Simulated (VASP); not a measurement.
# CoSi2: molecular dynamics, part 3 of 3

How do the atoms of CoSi2 move at these temperatures? The start is a cell from a database of measured crystal structures.

VASP 6.6.1, plane waves and PAW; the level of theory is named at each step.

So far. Step 2 (Relax the host): The run ended after 3 ionic steps, 0.022 eV below its first step, once forces and stress met EDIFFG = -0.02.

The database entry behind the starting cell differs from later determinations by our own check (0.1 to 0.3 % short, probably kX units), so it need not match the best structure at ambient conditions.

## (3) Molecular dynamics (continued)

Level of this step: PBE with D3(BJ), spin-polarised from a ferromagnetic start; plane waves and PAW (Co, Si) (VASP).

Parts of OUTCAR (step 3):

```text
 Found      8 irreducible k-points:

   k-points           NKPTS =      8   k-points in BZ     NKDIM =      8   number of bands    NBANDS=    114

   dimension x,y,z NGX =    28 NGY =   28 NGZ =   28
   dimension x,y,z NGXF=    56 NGYF=   56 NGZF=   56

   ENCUT  =  230.0 eV  16.90 Ry    4.11 a.u.   9.27  9.27  9.27*2*pi/ulx,y,z

   NELECT =     136.0000    total number of electrons

 Edisp (eV)  -10.95470

 E-fermi :  10.6244

 spin component 1
 k-point     1 :       0.0000    0.0000    0.0000
  band No.  band energies     occupation
    ...
     64      10.1783      0.96923
     65      10.3153      0.91609
     66      10.3417      0.89903
     67      10.5594      0.62317
     68      10.5960      0.55479
     69      10.7155      0.33083
     70      11.5611      0.00071
     71      11.9081      0.00005
     72      12.1328      0.00001
     73      12.2391      0.00000
    ...

 k-point     2 :       0.5000    0.0000    0.0000
  band No.  band energies     occupation
    ...
     64       9.7365      0.99896
     65       9.8321      0.99782
     66       9.8508      0.99749
     67       9.9270      0.99547
     68      10.1182      0.98045
     69      11.3912      0.00265
     70      11.4955      0.00119
     71      11.5963      0.00054
     72      11.7386      0.00018
     73      12.1952      0.00001
    ...

 k-point     3 :       0.0000    0.5000    0.0000
  band No.  band energies     occupation
    ...
     64       9.7487      0.99886
     65       9.7785      0.99856
     66       9.8273      0.99790
     67       9.9164      0.99583
     68      10.0362      0.98953
     69      11.4114      0.00227
     70      11.5861      0.00059
     71      11.7245      0.00020
     72      11.9433      0.00004
     73      12.0747      0.00001
    ...

 k-point     4 :       0.0000    0.0000    0.5000
  band No.  band energies     occupation
    ...
     64       9.7842      0.99850
     65       9.8585      0.99733
     66       9.9662      0.99388
     67      10.0226      0.99057
     68      10.1354      0.97773
     69      11.3787      0.00292
     70      11.5582      0.00073
     71      11.7629      0.00015
     72      11.8591      0.00007
     73      12.2533      0.00000
    ...

 Edisp (eV)  -10.95493

  Total      -4.80255    -5.93938    -4.47519    -3.34520     1.53595    -4.43643
  in kB     -25.83542   -31.95102   -24.07437   -17.99560     8.26270   -23.86586
  external pressure =      -27.29 kB  Pullay stress =        0.00 kB

  energy-cutoff  :      230.00
  volume of cell :      297.83
      direct lattice vectors                 reciprocal lattice vectors
     0.000000000  5.300444135  5.300444135    -0.094331718  0.094331718  0.094331718
     5.300444135  0.000000000  5.300444135     0.094331718 -0.094331718  0.094331718
     5.300444135  5.300444135  0.000000000     0.094331718  0.094331718 -0.094331718

 POSITION                                       TOTAL-FORCE (eV/Angst)
 -----------------------------------------------------------------------------------
      0.11617      5.21037      5.22360        -1.663536      0.311656      1.961603
      8.14585      2.95057      5.22874        -2.947648     -2.449100      0.767035
      2.48610      0.24035      2.49007         0.785934     -1.712210      0.891207
      5.39867      7.75805      7.89973         0.656394      0.291292      0.282353
     10.47444      8.12395      8.10761         0.263422     -1.038037     -1.416600
      2.71731      5.13643      2.75186         0.202440      2.001787     -0.848094
      8.00029      7.80636      5.26830         0.135756      0.985405      1.195483
      5.11251      5.14775      5.29002         1.173473      0.596015     -0.371977
      4.10829      3.81129      3.74376        -1.325992     -0.364481      2.184016
      6.70549      6.67787      3.86913        -1.699557      1.004098      1.337624
      6.56790      4.04942      6.65579         0.182619     -1.496404      0.059098
      9.28982      6.56832      6.80643        -0.892988      0.571883     -0.701967
      4.02907      6.57257      6.56423        -0.520939      1.466318      0.259499
      6.61362      9.18917      6.70200         0.616594     -0.055097     -1.008955
      6.69374      6.66635      9.45555         1.009895      0.155112     -1.506252
      9.12831      9.48732      9.19989         0.578089      0.797455     -0.753004
      1.03242      1.30557      1.30430         1.774252      1.701200      0.513638
      4.06380      3.96187      1.35514         0.406872     -0.090218     -0.148707
      4.10111      1.29164      4.13626        -0.490900      0.299255     -1.643269
      6.46348      4.08108      4.00207         2.236771     -0.890116     -0.770508
      1.35354      4.02884      4.00082         0.639405     -1.645600      0.059434
      4.03021      6.63883      4.07654        -0.747091      0.187162     -0.395515
      3.82181      4.12816      6.72139         0.126502     -1.772407     -0.527011
      6.70423      6.41120      6.51518        -0.493747      1.156418      0.576516
 -----------------------------------------------------------------------------------
    total drift:                                0.006020      0.011386     -0.004355

  FREE ENERGIE OF THE ION-ELECTRON SYSTEM (eV)
  ---------------------------------------------------
  free  energy   TOTEN  =      -160.4165668647 eV

  energy  without entropy=     -159.9951419635  energy(sigma->0) =     -160.20585441

[... 9 further parts left out ...]
```

The magnetic state follows from one typed start and may not be the lowest.

Rows from the run:

```tsv
time (fs)	T (K)	potential (meV/atom)
2.0	307	0.0
26.0	285	49.9
50.0	480	59.9
74.0	519	85.1
98.0	559	111.3
122.0	707	98.5
146.0	807	89.1
170.0	880	73.5
192.0	940	76.8
216.0	851	119.4
240.0	904	216.8
264.0	1226	200.1
288.0	1302	149.6
312.0	1340	140.5
336.0	1388	157.3
360.0	1482	159.3
```

Mean square displacement at the end: Co 0.065 Å², Si 0.038 Å².

Positions (Å) and forces (eV/Å) at 360.0 fs:

```xyz
24
Lattice="0.000 5.300 5.300 5.300 0.000 5.300 5.300 5.300 0.000" Properties=species:S:1:pos:R:3:forces:R:3 pbc="T T T"
Co    0.116    5.210    5.224   -1.664    0.312    1.962
Co    8.146    2.951    5.229   -2.948   -2.449    0.767
Co    2.486    0.240    2.490    0.786   -1.712    0.891
Co    5.399    7.758    7.900    0.656    0.291    0.282
Co   10.474    8.124    8.108    0.263   -1.038   -1.417
Co    2.717    5.136    2.752    0.202    2.002   -0.848
Co    8.000    7.806    5.268    0.136    0.985    1.195
Co    5.113    5.148    5.290    1.173    0.596   -0.372
Si    4.108    3.811    3.744   -1.326   -0.364    2.184
Si    6.705    6.678    3.869   -1.700    1.004    1.338
Si    6.568    4.049    6.656    0.183   -1.496    0.059
Si    9.290    6.568    6.806   -0.893    0.572   -0.702
Si    4.029    6.573    6.564   -0.521    1.466    0.259
Si    6.614    9.189    6.702    0.617   -0.055   -1.009
Si    6.694    6.666    9.456    1.010    0.155   -1.506
Si    9.128    9.487    9.200    0.578    0.797   -0.753
Si    1.032    1.306    1.304    1.774    1.701    0.514
Si    4.064    3.962    1.355    0.407   -0.090   -0.149
Si    4.101    1.292    4.136   -0.491    0.299   -1.643
Si    6.463    4.081    4.002    2.237   -0.890   -0.771
Si    1.354    4.029    4.001    0.639   -1.646    0.059
Si    4.030    6.639    4.077   -0.747    0.187   -0.396
Si    3.822    4.128    6.721    0.127   -1.772   -0.527
Si    6.704    6.411    6.515   -0.494    1.156    0.577
```

This step gave:

```yaml
electronic_cycles: 736
electrons: 136
mean_temperature_over_the_second_half: 1175 K
mean_potential_energy_over_the_second_half: -6.690 eV/atom
```

The pair distribution g(r) has structure finer than the step of the table below, so its rows give means over 0.25 Å, whole bins alone (the curve runs from 0.0429 to 5.96 Å). Peaks (Å: height): Si-Si 2.614: 3.01, 3.729: 3.29, 4.586: 1.46; Si-Co 2.271: 8.62, 4.414: 3.74, 5.700: 2.76; Co-Co 3.643: 6.40, 5.186: 1.06.

Second half of the stage. The pair distribution g(r) by r; means over each step:

```tsv
r (Å)	Si-Si	Si-Co	Co-Co
1.75	0	0	0
2.00	0.00300	0.684	0
2.25	0.327	6.05	0
2.50	2.27	2.14	0
2.75	1.94	0.0808	0
3.00	0.485	0	0
3.25	0.129	0	0.260
3.50	1.12	0	2.13
3.75	2.77	0.0378	5.46
4.00	1.06	0.732	2.07
4.25	0.317	2.80	0.196
4.50	1.07	2.85	0.0201
4.75	0.814	0.858	0.0926
5.00	0.399	0.0946	0.498
5.25	0.518	0.0536	1.02
5.50	0.600	0.676	0.723
5.75	1.48	2.44	0.161
```

From every step, with the plain mean of all displacements taken off; figures from the saved frames alone differ a little. Mean square displacement against time:

```tsv
time (fs)	Co (Å²)	Si (Å²)
10	0.0016	0.0019
20	0.00635	0.0069
30	0.0139	0.0129
40	0.0239	0.0188
50	0.0334	0.0245
60	0.0423	0.0307
70	0.0516	0.036
80	0.0597	0.0394
90	0.0634	0.0421
100	0.0602	0.0443
110	0.0526	0.0435
120	0.0465	0.0383
130	0.043	0.0285
140	0.0382	0.0183
150	0.0293	0.0135
160	0.018	0.0155
170	0.00995	0.0199
180	0.0096	0.0233
190	0.0185	0.0246
200	0.0335	0.0275
210	0.0492	0.0372
220	0.0635	0.0543
230	0.0762	0.0731
240	0.0858	0.0841
250	0.0919	0.0817
260	0.0915	0.0683
270	0.083	0.0555
280	0.0687	0.0495
290	0.0526	0.0476
300	0.0397	0.0475
310	0.0354	0.0477
320	0.0379	0.0449
330	0.0419	0.0408
340	0.0471	0.0403
350	0.0563	0.0379
```

## (4) Summary of results

```json
{"stage 1 (rescale, 300 to 1500 K)": "mean temperature over the second half 1175 K"}
```

**Reading.** Over the second half of the last stage the temperature averages 1175 K, against a target of 1500 K at its end. The stage lasts 358 fs, and over its second half the mean square displacements average 0.056 Å² for Co and 0.050 Å² for Si. In the last stage all atoms vibrate about fixed places. The run is short and the cell small, so averages carry sampling noise and a crystal can overheat past its melting point. The last stage changes its temperature on the way, so its averages belong to no one temperature. Pair distances beyond half the cell's width count periodic images.

Run times and hardware (VASP, PBE+D3(BJ), spin-polarised, CoSi2), all on 4 MPI ranks of Intel Xeon 6975P-C (Granite Rapids), shared host:

| run | atoms | k-mesh | cutoff | wall time |
| --- | --- | --- | --- | --- |
| cell relaxation | 3 | 6×6×6 | 350 eV | 7.6 s |
| dynamics of 180 steps | 24 | 2×2×2 | 230 eV | 25 min |

[Lines on the potential files, build, host, timing and source positions are cut from VASP's logs without a mark.]

[Logs are printed without paths, hosts, clocks, repeated set-up lines and the standing remarks that a program may print on its own settings, such as how far it seeks lower states.]

[Hosts, paths, dates, database ids (printed as entryN), source tags and the programs' standing remarks are cut or masked in the printed files.]

[Runs that stopped without an error message from VASP are left out.]
